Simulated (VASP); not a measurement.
# TaTi (Cmmm) in VASP: further runs

TaTi is run at these levels: PBEsol; tasks: single point.

All numbers are computed with VASP 6.6.1; they aren't measurements. Logs are shortened: lines on timing, memory, paths and dates and some standing lists are left out, and cuts for length are marked.

**1. The cell of the first run**

The structure is orthorhombic, space group Cmmm (No. 65). Conventional cell: a = 3.266 Å, b = 4.595 Å, c = 4.684 Å, α = 90.00°, β = 90.00°, γ = 90.00°. Within 3.7 Å of Ti (site symmetry mmm) lie 6 Ti at 2.82 to 3.27 Å and 8 Ta at 2.86 to 3.28 Å. Ta (site symmetry mmm) has 6 Ta at 2.82 to 3.27 Å and 8 Ti at 2.86 to 3.28 Å within 3.7 Å.

**2. Single point, PBEsol, collinear spin**

Input file POSCAR:

```
TaTi
1.0
    1.6328756750     -2.2974926500      0.0000000000
    1.6328756750      2.2974926500      0.0000000000
    0.0000000000      0.0000000000      4.6841286900
Ti Ta
1 1
Direct
    0.5000000000      0.5000000000      0.5000000000
    0.0000000000      0.0000000000      0.0000000000
```

Input file INCAR.step1:

```
PREC = Accurate
ENCUT = 520
EDIFF = 1E-6
ISMEAR = -1
SIGMA = 0.05
LREAL = F
LASPH = T
NELM = 150
ALGO = Normal
ISIF = 2
LWAVE = F
LCHARG = T
ISPIN = 2
MAGMOM = 1 0.6
LMAXMIX = 4
GGA = PS
NBANDS = 22
```

Input file KPOINTS.step1:

```
regular mesh
0
Gamma
  12 12 7
```

Input file INCAR.step2:

```
PREC = Accurate
ENCUT = 520
EDIFF = 1E-6
ISMEAR = -5
SIGMA = 0.05
LREAL = F
LASPH = T
NELM = 150
ALGO = Normal
ISIF = 2
LWAVE = F
LCHARG = F
ISPIN = 2
MAGMOM = 1 0.6
LORBIT = 11
LMAXMIX = 4
GGA = PS
NBANDS = 22
NEDOS = 2001
ICHARG = 11
```

Input file KPOINTS.step2:

```
regular mesh
0
Gamma
  18 18 11
```

Potentials or basis: VASP PAW PBE potentials, release 64 (Ti_sv, Ta_pv).

Command:

```sh
$ cat potpaw_PBE.64/Ti_sv/POTCAR potpaw_PBE.64/Ta_pv/POTCAR > POTCAR
$ cp INCAR.step1 INCAR
$ cp KPOINTS.step1 KPOINTS
$ mpirun -np 1 vasp_std > vasp.out
$ cp INCAR.step2 INCAR
$ cp KPOINTS.step2 KPOINTS
$ mpirun -np 1 vasp_std > vasp.out
```

OUTCAR:

```text
PREC = Accurate
   ENCUT = 520
   EDIFF = 1E-6
   ISMEAR = -5
   LREAL = F
   LASPH = T
   NELM = 150
   ISIF = 2
   ISPIN = 2
   LORBIT = 11
   GGA = PS
   ICHARG = 11

 ion  position               nearest neighbor table
   1  0.500  0.500  0.500-   2 2.86   2 2.86   2 2.86   2 2.86
   2  0.000  0.000  0.000-   1 2.86   1 2.86   1 2.86   1 2.86

  LATTYP: Found a base centered orthorhombic cell.
 ALAT       =     3.2657513500
 B/A-ratio  =     1.4070223993
 C/A-ratio  =     1.4343188406

  Lattice vectors:

 A1 = (   1.6328756750,  -2.2974926500,   0.0000000000)
 A2 = (   1.6328756750,   2.2974926500,   0.0000000000)
 A3 = (   0.0000000000,   0.0000000000,   4.6841286900)

Analysis of symmetry for initial positions (statically):
=====================================================================
 Subroutine PRICEL returns:
 Original cell was already a primitive cell.

 Routine SETGRP: Setting up the symmetry group for a
 base centered orthorhombic supercell.

 Subroutine GETGRP returns: Found  8 space group operations
 (whereof  8 operations were pure point group operations)
 out of a pool of  8 trial point group operations.

The static configuration has the point symmetry D_2h.

Analysis of symmetry for dynamics (positions and initial velocities):
=====================================================================
 Subroutine PRICEL returns:
 Original cell was already a primitive cell.

 Routine SETGRP: Setting up the symmetry group for a
 base centered orthorhombic supercell.

 Subroutine GETGRP returns: Found  8 space group operations
 (whereof  8 operations were pure point group operations)
 out of a pool of  8 trial point group operations.

The dynamic configuration has the point symmetry D_2h.

Analysis of structural, dynamic, and magnetic symmetry:
=====================================================================
 Subroutine PRICEL returns:
 Original cell was already a primitive cell.

 Routine SETGRP: Setting up the symmetry group for a
 base centered orthorhombic supercell.

 Subroutine GETGRP returns: Found  8 space group operations
 (whereof  8 operations were pure point group operations)
 out of a pool of  8 trial point group operations.

The overall configuration has the point symmetry D_2h.

 Subroutine INISYM returns: Found  8 space group operations
 (whereof  8 operations are pure point group operations),
 and found     1 'primitive' translations

----------------------------------------------------------------------------------------

                                     Primitive cell

  volume of cell :      35.1452

  direct lattice vectors                    reciprocal lattice vectors
     1.632875675 -2.297492650  0.000000000     0.306208248 -0.217628553  0.000000000
     1.632875675  2.297492650  0.000000000     0.306208248  0.217628553  0.000000000
     0.000000000  0.000000000  4.684128690     0.000000000  0.000000000  0.213486876

  length of vectors
     2.818644257  2.818644257  4.684128690     0.375666978  0.375666978  0.213486876

  position of ions in fractional coordinates (direct lattice)
     0.500000000  0.500000000  0.500000000
     0.000000000  0.000000000  0.000000000

  ion indices of the primitive-cell ions
   primitive index   ion index
                 1           1
                 2           2

----------------------------------------------------------------------------------------

 KPOINTS: regular mesh

Automatic generation of k-mesh.
 Grid dimensions read from file:
 generate k-points for:   18   18   11

 Generating k-lattice:

  Cartesian coordinates                     Fractional coordinates (reciprocal lattice)
     0.017011569 -0.012090475  0.000000000     0.055555556  0.000000000  0.000000000
     0.017011569  0.012090475  0.000000000     0.000000000  0.055555556  0.000000000
     0.000000000  0.000000000  0.019407898     0.000000000  0.000000000  0.090909091

  Length of vectors
     0.020870388  0.020870388  0.019407898

  Shift w.r.t. Gamma in fractional coordinates (k-lattice)
     0.000000000  0.000000000  0.000000000

 TETIRR: Found   5355 inequivalent tetrahedra from    21384

 Subroutine IBZKPT returns following result:
 ===========================================

 Found    546 irreducible k-points:

 Following reciprocal coordinates:
            Coordinates               Weight
  0.000000  0.000000  0.000000      1.000000
  0.055556 -0.000000  0.000000      4.000000
  0.111111 -0.000000  0.000000      4.000000
  0.166667 -0.000000  0.000000      4.000000
  0.222222  0.000000  0.000000      4.000000
  0.277778  0.000000  0.000000      4.000000
[... 16 lines left out ...]
 -0.277778  0.055556  0.000000      4.000000
 -0.222222  0.055556  0.000000      4.000000
 [... further k-points ...]
   k-points           NKPTS =    546   k-points in BZ     NKDIM =    546   number of bands    NBANDS=     22
   number of dos      NEDOS =   2001   number of ions     NIONS =      2
   total plane-waves  NPLWV =  20736
   dimension x,y,z NGX =    24 NGY =   24 NGZ =   36
   dimension x,y,z NGXF=    48 NGYF=   48 NGZF=   72
   ions per type =               1   1
   NGX,Y,Z   is equivalent  to a cutoff of  14.16, 14.16, 12.78 a.u.
   NGXF,Y,Z  is equivalent  to a cutoff of  28.31, 28.31, 25.55 a.u.
 SYSTEM =  unknown system
   PREC   = accura    normal or accurate (medium, high low for compatibility)
   ISTART =      0    job   : 0-new  1-cont  2-samecut
   ICHARG =     11    charge: 1-file 2-atom 10-const
   ISPIN  =      2    spin polarized calculation?
   LNONCOLLINEAR =      F non collinear calculations
   LSORBIT =      F    spin-orbit coupling
   LASPH  =      T    aspherical Exc in radial PAW
   ENCUT  =  520.0 eV  38.22 Ry    6.18 a.u.   5.24  5.24  8.71*2*pi/ulx,y,z
   NELM   =    150;   NELMIN=  2; NELMDL=  0     # of ELM steps
   EDIFF  = 0.1E-05   stopping-criterion for ELM
   LREAL  =      F    real-space projection
   EDIFFG = 0.1E-04   stopping-criterion for IOM
   NSW    =      0    number of steps for IOM
   IBRION =     -1    ionic relax: 0-MD 1-quasi-New 2-CG
   NFREE  =      0    steps in history (QN), initial steepest desc. (CG)
   ISIF   =      2    stress and relaxation
   ISYM   =      2    0-nonsym 1-usesym 2-fastsym
   POTIM  = 0.5000    time-step for ionic-motion
   TEBEG  =    0.0;   TEEND  =   0.0 temperature during run
   PSTRESS=    0.0 pullay stress
   NELECT =      23.0000    total number of electrons
   NUPDOWN=      -1.0000    fix difference up-down
   EMIN   =  10.00;   EMAX   =-10.00  energy-range for DOS
   EFERMI =   0.00;   METHOD = LEGACY
   ISMEAR =    -5;   SIGMA  =   0.05  broadening in eV -4-tet -1-fermi 0-gaus
   EFERMI_NEDOS =   21; number of points for ismear=-14 and -15
   IALGO  =     38    algorithm
   IMIX   =      4    mixing-type and parameters
     AMIX     =   0.40;   BMIX     =  1.00
     AMIX_MAG =   1.60;   BMIX_MAG =  1.00
  volume/ion in A,a.u.               =      17.57       118.59
  Fermi-wavevector in a.u.,A,eV,Ry     =   1.421332  2.685927 27.486267  2.020184
  Thomas-Fermi vector in A             =   2.542153
   LORBIT       =     11    0 simple, 1 ext, 2 COOP (PROOUT), +10 PAW based schemes
   GGA     = PS    functional components
   LHFCALC =     F    Hartree Fock is set to
   AEXX    =    0.0000 exact exchange contribution
   IVDW    =     0    specifies the selected vdW correction
   LEPSILON=     F    determine dielectric tensor
   LRPA    =     F    only Hartree local field effects (RPA)
 spin polarized calculation
 Fermi weights with tetrahedron method with Bloechl corrections
  energy-cutoff  :      520.00
  volume of cell :       35.15
 maximum number of plane-waves:       960
 NGX is ok and might be reduce to    24

 number of electron      22.9999997 magnetization       0.0005644

 Free energy of the ion-electron system (eV)
  ---------------------------------------------------
  ext. energy  EPLUGINS =         0.00000000
  ---------------------------------------------------
  free energy    TOTEN  =       -20.76204949 eV

  energy without entropy =      -20.76204949  energy(sigma->0) =      -20.76204949

 E-fermi :   6.6879     XC(G=0): -12.2332

 val. band max:        6.7266084548   @ k =   0.3889   0.3333   0.0909
 cond. band min:       6.6123120211   @ k =   0.4444   0.3333   0.4545
 fundamental gap:     -0.1142964336
 Fermi energy:         6.6878793855

 spin component 1

 k-point     1 :       0.0000    0.0000    0.0000
  band No.  band energies     occupation
      1     -49.5417      1.00000
      2     -27.1519      1.00000
      3     -26.5457      1.00000
      4     -26.3046      1.00000
      5     -25.7118      1.00000
      6     -25.6435      1.00000
[... 14 lines left out ...]
     21      19.4439      0.00000
     22      21.3081      0.00000
[... 552 lines left out ...]
  band No.  band energies     occupation
      1     -49.5132      1.00000
      2     -27.0627      1.00000
      3     -26.8364      1.00000
      4     -26.4347      1.00000
      5     -25.8236      1.00000
      6     -25.7290      1.00000
[... 14 lines left out ...]
     21      19.0936      0.00000
     22      21.3070      0.00000

 [... further k-points ...]

 spin component 2

 k-point     1 :       0.0000    0.0000    0.0000
  band No.  band energies     occupation
      1     -49.5413      1.00000
      2     -27.1518      1.00000
      3     -26.5457      1.00000
      4     -26.3046      1.00000
      5     -25.7115      1.00000
      6     -25.6432      1.00000
[... 14 lines left out ...]
     21      19.4441      0.00000
     22      21.3081      0.00000
[... 552 lines left out ...]
  band No.  band energies     occupation
      1     -49.5129      1.00000
      2     -27.0626      1.00000
      3     -26.8364      1.00000
      4     -26.4347      1.00000
      5     -25.8232      1.00000
      6     -25.7287      1.00000
[... 14 lines left out ...]
     21      19.0939      0.00000
     22      21.3070      0.00000

 [... further k-points ...]

------------------------ aborting loop because EDIFF is reached ----------------------------------------

  FORCE on cell =-STRESS in cart. coord.  units (eV):
  Direction    XX          YY          ZZ          XY          YZ          ZX
  --------------------------------------------------------------------------------------
  -------------------------------------------------------------------------------------
  Total       -1.2471720     -1.1025114     -1.1195871      0.0000000      0.0000000      0.0000000
  in kB      -56.8552888    -50.2605909    -51.0390285      0.0000000      0.0000000      0.0000000
  external PRESSURE =     -52.7183027 kB  Pullay stress =       0.0000000 kB

 VOLUME and BASIS-vectors are now :
 -----------------------------------------------------------------------------
  energy-cutoff  :      520.00
  volume of cell :       35.15
      direct lattice vectors                 reciprocal lattice vectors
     1.632875675 -2.297492650  0.000000000     0.306208248 -0.217628553  0.000000000
     1.632875675  2.297492650  0.000000000     0.306208248  0.217628553  0.000000000
     0.000000000  0.000000000  4.684128690     0.000000000  0.000000000  0.213486876

 POSITION                                       TOTAL-FORCE (eV/Angst)
 -----------------------------------------------------------------------------------
      1.63288      0.00000      2.34206        -0.000000     -0.000000      0.000000
      0.00000      0.00000      0.00000         0.000000      0.000000      0.000000
 -----------------------------------------------------------------------------------
    total drift:                                0.000000      0.000000     -0.000000

  FREE ENERGIE OF THE ION-ELECTRON SYSTEM (eV)
  ---------------------------------------------------
  free  energy   TOTEN  =       -20.7620494879 eV

  energy  without entropy=      -20.7620494879  energy(sigma->0) =      -20.76204949

 total charge

# of ion       s       p       d       tot
------------------------------------------
    1        2.238   6.138   1.897  10.273
    2        0.381   6.140   2.421   8.942
--------------------------------------------------
tot          2.619  12.279   4.318  19.216

 magnetization (x)

# of ion       s       p       d       tot
------------------------------------------
    1        0.000   0.000   0.000   0.000
    2       -0.000   0.000  -0.000  -0.000
--------------------------------------------------
tot          0.000   0.000   0.000   0.000
```

It took 3.8 min on 1 thread of Intel Xeon 6975P-C (Granite Rapids), shared host; peak memory 0.69 GiB.

Results:

| Quantity | Value |
| --- | --- |
| Net moment | 0.00 μB per cell |
| Valence electrons inside the program's atomic spheres | Ti 10.27; Ta 8.94 |

Levels at points of the mesh, in eV from the Fermi level:
Spin up:
```
           k point  band 7  band 8  band 9  band 10  band 11  band 12  band 13  band 14  band 15  band 16
(0.00, 0.00, 0.00)  -32.28   -7.11   -3.46    -1.10     0.77     0.84     1.01     1.21     2.74     2.86
(0.50, 0.00, 0.00)  -32.33   -3.22   -1.66    -1.65    -0.73    -0.57     0.06     2.53     3.13     3.85
(0.50, 0.50, 0.00)  -32.37   -3.82   -3.01    -2.66    -0.86     1.48     2.99     3.61     4.10     4.95
```
Spin down:
| k point | band 8 | band 9 | band 10 | band 11 | band 12 | band 13 | band 14 | band 15 |
| --- | --- | --- | --- | --- | --- | --- | --- | --- |
| (0.00, 0.00, 0.00) | -7.11 | -3.46 | -1.10 | 0.77 | 0.84 | 1.01 | 1.21 | 2.74 |
| (0.50, 0.00, 0.00) | -3.22 | -1.65 | -1.65 | -0.73 | -0.57 | 0.06 | 2.53 | 3.13 |
| (0.50, 0.50, 0.00) | -3.82 | -3.01 | -2.66 | -0.86 | 1.48 | 2.99 | 3.61 | 4.10 |

Caveat: the PAW data sets were made with another functional, which shifts forces and pressure a little; spin-orbit coupling is left out, which moves the levels of the heavy elements.

**3. Single point, PBEsol, collinear spin**

POSCAR is that of step 2.

Input file INCAR.step1:

```
SYSTEM = TaTi
  PREC = Accurate
  ENCUT = 520
  EDIFF = 1E-6
  ISMEAR = -1
  SIGMA = 0.05
  LREAL = .FALSE.
  LASPH = .TRUE.
  NELM = 150
  ALGO = Normal
  ISIF = 2
  LWAVE = .FALSE.
  LCHARG = .TRUE.
  ISPIN = 2
  MAGMOM = 1 0.6
  LMAXMIX = 4
  GGA = PS
  NBANDS = 22
```

Input file KPOINTS.step1:

```
regular mesh
0
G
  12 12 7
  0 0 0
```

Input file INCAR.step2:

```
SYSTEM = TaTi
  PREC = Accurate
  ENCUT = 520
  EDIFF = 1E-6
  ISMEAR = -5
  SIGMA = 0.05
  LREAL = .FALSE.
  LASPH = .TRUE.
  NELM = 150
  ALGO = Normal
  ISIF = 2
  LWAVE = .FALSE.
  LCHARG = .FALSE.
  ISPIN = 2
  MAGMOM = 1 0.6
  LORBIT = 11
  LMAXMIX = 4
  GGA = PS
  NBANDS = 22
  NEDOS = 1001
  ICHARG = 11
```

Input file KPOINTS.step2:

```
regular mesh
0
G
  18 18 11
  0 0 0
```

Potentials or basis: VASP PAW PBE potentials, release 64 (Ti_sv, Ta_pv).

Command:

```sh
$ cat potpaw_PBE.64/Ti_sv/POTCAR potpaw_PBE.64/Ta_pv/POTCAR > POTCAR
$ cp INCAR.step1 INCAR
$ cp KPOINTS.step1 KPOINTS
$ mpirun -np 1 vasp_std > vasp.out
$ cp INCAR.step2 INCAR
$ cp KPOINTS.step2 KPOINTS
$ mpirun -np 1 vasp_std > vasp.out
```

OUTCAR:

```text
SYSTEM = TaTi
   PREC = Accurate
   ENCUT = 520
   EDIFF = 1E-6
   ISMEAR = -5
   LREAL = .FALSE.
   LASPH = .TRUE.
   NELM = 150
   ISIF = 2
   ISPIN = 2
   LORBIT = 11
   GGA = PS
   ICHARG = 11

 ion  position               nearest neighbor table
   1  0.500  0.500  0.500-   2 2.86   2 2.86   2 2.86   2 2.86
   2  0.000  0.000  0.000-   1 2.86   1 2.86   1 2.86   1 2.86

  LATTYP: Found a base centered orthorhombic cell.
 ALAT       =     3.2657513500
 B/A-ratio  =     1.4070223993
 C/A-ratio  =     1.4343188406

  Lattice vectors:

 A1 = (   1.6328756750,  -2.2974926500,   0.0000000000)
 A2 = (   1.6328756750,   2.2974926500,   0.0000000000)
 A3 = (   0.0000000000,   0.0000000000,   4.6841286900)

Analysis of symmetry for initial positions (statically):
=====================================================================
 Subroutine PRICEL returns:
 Original cell was already a primitive cell.

 Routine SETGRP: Setting up the symmetry group for a
 base centered orthorhombic supercell.

[... 800 lines left out ...]
      4     -26.3046      1.00000
      5     -25.7115      1.00000
      6     -25.6432      1.00000
[... 589 lines left out ...]
     21      19.0939      0.00000
     22      21.3070      0.00000

 [... further k-points ...]

------------------------ aborting loop because EDIFF is reached ----------------------------------------

  FORCE on cell =-STRESS in cart. coord.  units (eV):
  Direction    XX          YY          ZZ          XY          YZ          ZX
  --------------------------------------------------------------------------------------
  -------------------------------------------------------------------------------------
  Total       -1.2471720     -1.1025114     -1.1195871      0.0000000      0.0000000      0.0000000
  in kB      -56.8552891    -50.2605907    -51.0390286      0.0000000      0.0000000      0.0000000
  external PRESSURE =     -52.7183028 kB  Pullay stress =       0.0000000 kB

 VOLUME and BASIS-vectors are now :
 -----------------------------------------------------------------------------
  energy-cutoff  :      520.00
  volume of cell :       35.15
      direct lattice vectors                 reciprocal lattice vectors
     1.632875675 -2.297492650  0.000000000     0.306208248 -0.217628553  0.000000000
     1.632875675  2.297492650  0.000000000     0.306208248  0.217628553  0.000000000
     0.000000000  0.000000000  4.684128690     0.000000000  0.000000000  0.213486876

 POSITION                                       TOTAL-FORCE (eV/Angst)
 -----------------------------------------------------------------------------------
      1.63288      0.00000      2.34206         0.000000      0.000000      0.000000
      0.00000      0.00000      0.00000        -0.000000      0.000000      0.000000
 -----------------------------------------------------------------------------------
    total drift:                                0.000000      0.000000     -0.000000

  FREE ENERGIE OF THE ION-ELECTRON SYSTEM (eV)
  ---------------------------------------------------
  free  energy   TOTEN  =       -20.7620494883 eV

  energy  without entropy=      -20.7620494883  energy(sigma->0) =      -20.76204949

 total charge

# of ion       s       p       d       tot
------------------------------------------
    1        2.238   6.138   1.897  10.273
    2        0.381   6.140   2.421   8.942
--------------------------------------------------
tot          2.619  12.279   4.318  19.216

 magnetization (x)

# of ion       s       p       d       tot
------------------------------------------
    1        0.000   0.000   0.000   0.000
    2       -0.000   0.000  -0.000  -0.000
--------------------------------------------------
tot          0.000   0.000   0.000   0.000
```

OUTCAR.step1:

```text
SYSTEM = TaTi
   PREC = Accurate
   ENCUT = 520
   EDIFF = 1E-6
   ISMEAR = -1
   LREAL = .FALSE.
[... 1445 lines left out ...]
      1.63288      0.00000      2.34206        -0.000000      0.000000      0.000000
      0.00000      0.00000      0.00000         0.000000      0.000000      0.000000
 -----------------------------------------------------------------------------------
    total drift:                                0.000000      0.000000     -0.000000

  FREE ENERGIE OF THE ION-ELECTRON SYSTEM (eV)
  ---------------------------------------------------
  free  energy   TOTEN  =       -20.7748787661 eV

  energy  without entropy=      -20.7458005554  energy(sigma->0) =      -20.76033966
```

Wall time 3.9 min (1 thread of Intel Xeon 6975P-C (Granite Rapids), shared host); peak memory 0.69 GiB.

Results:

* Net moment: 0.00 μB per cell
* Valence electrons inside the program's atomic spheres: Ti 10.27; Ta 8.94

Caveat: the PAW data sets were made with another functional, which shifts forces and pressure a little; spin-orbit coupling is left out, which moves the levels of the heavy elements.
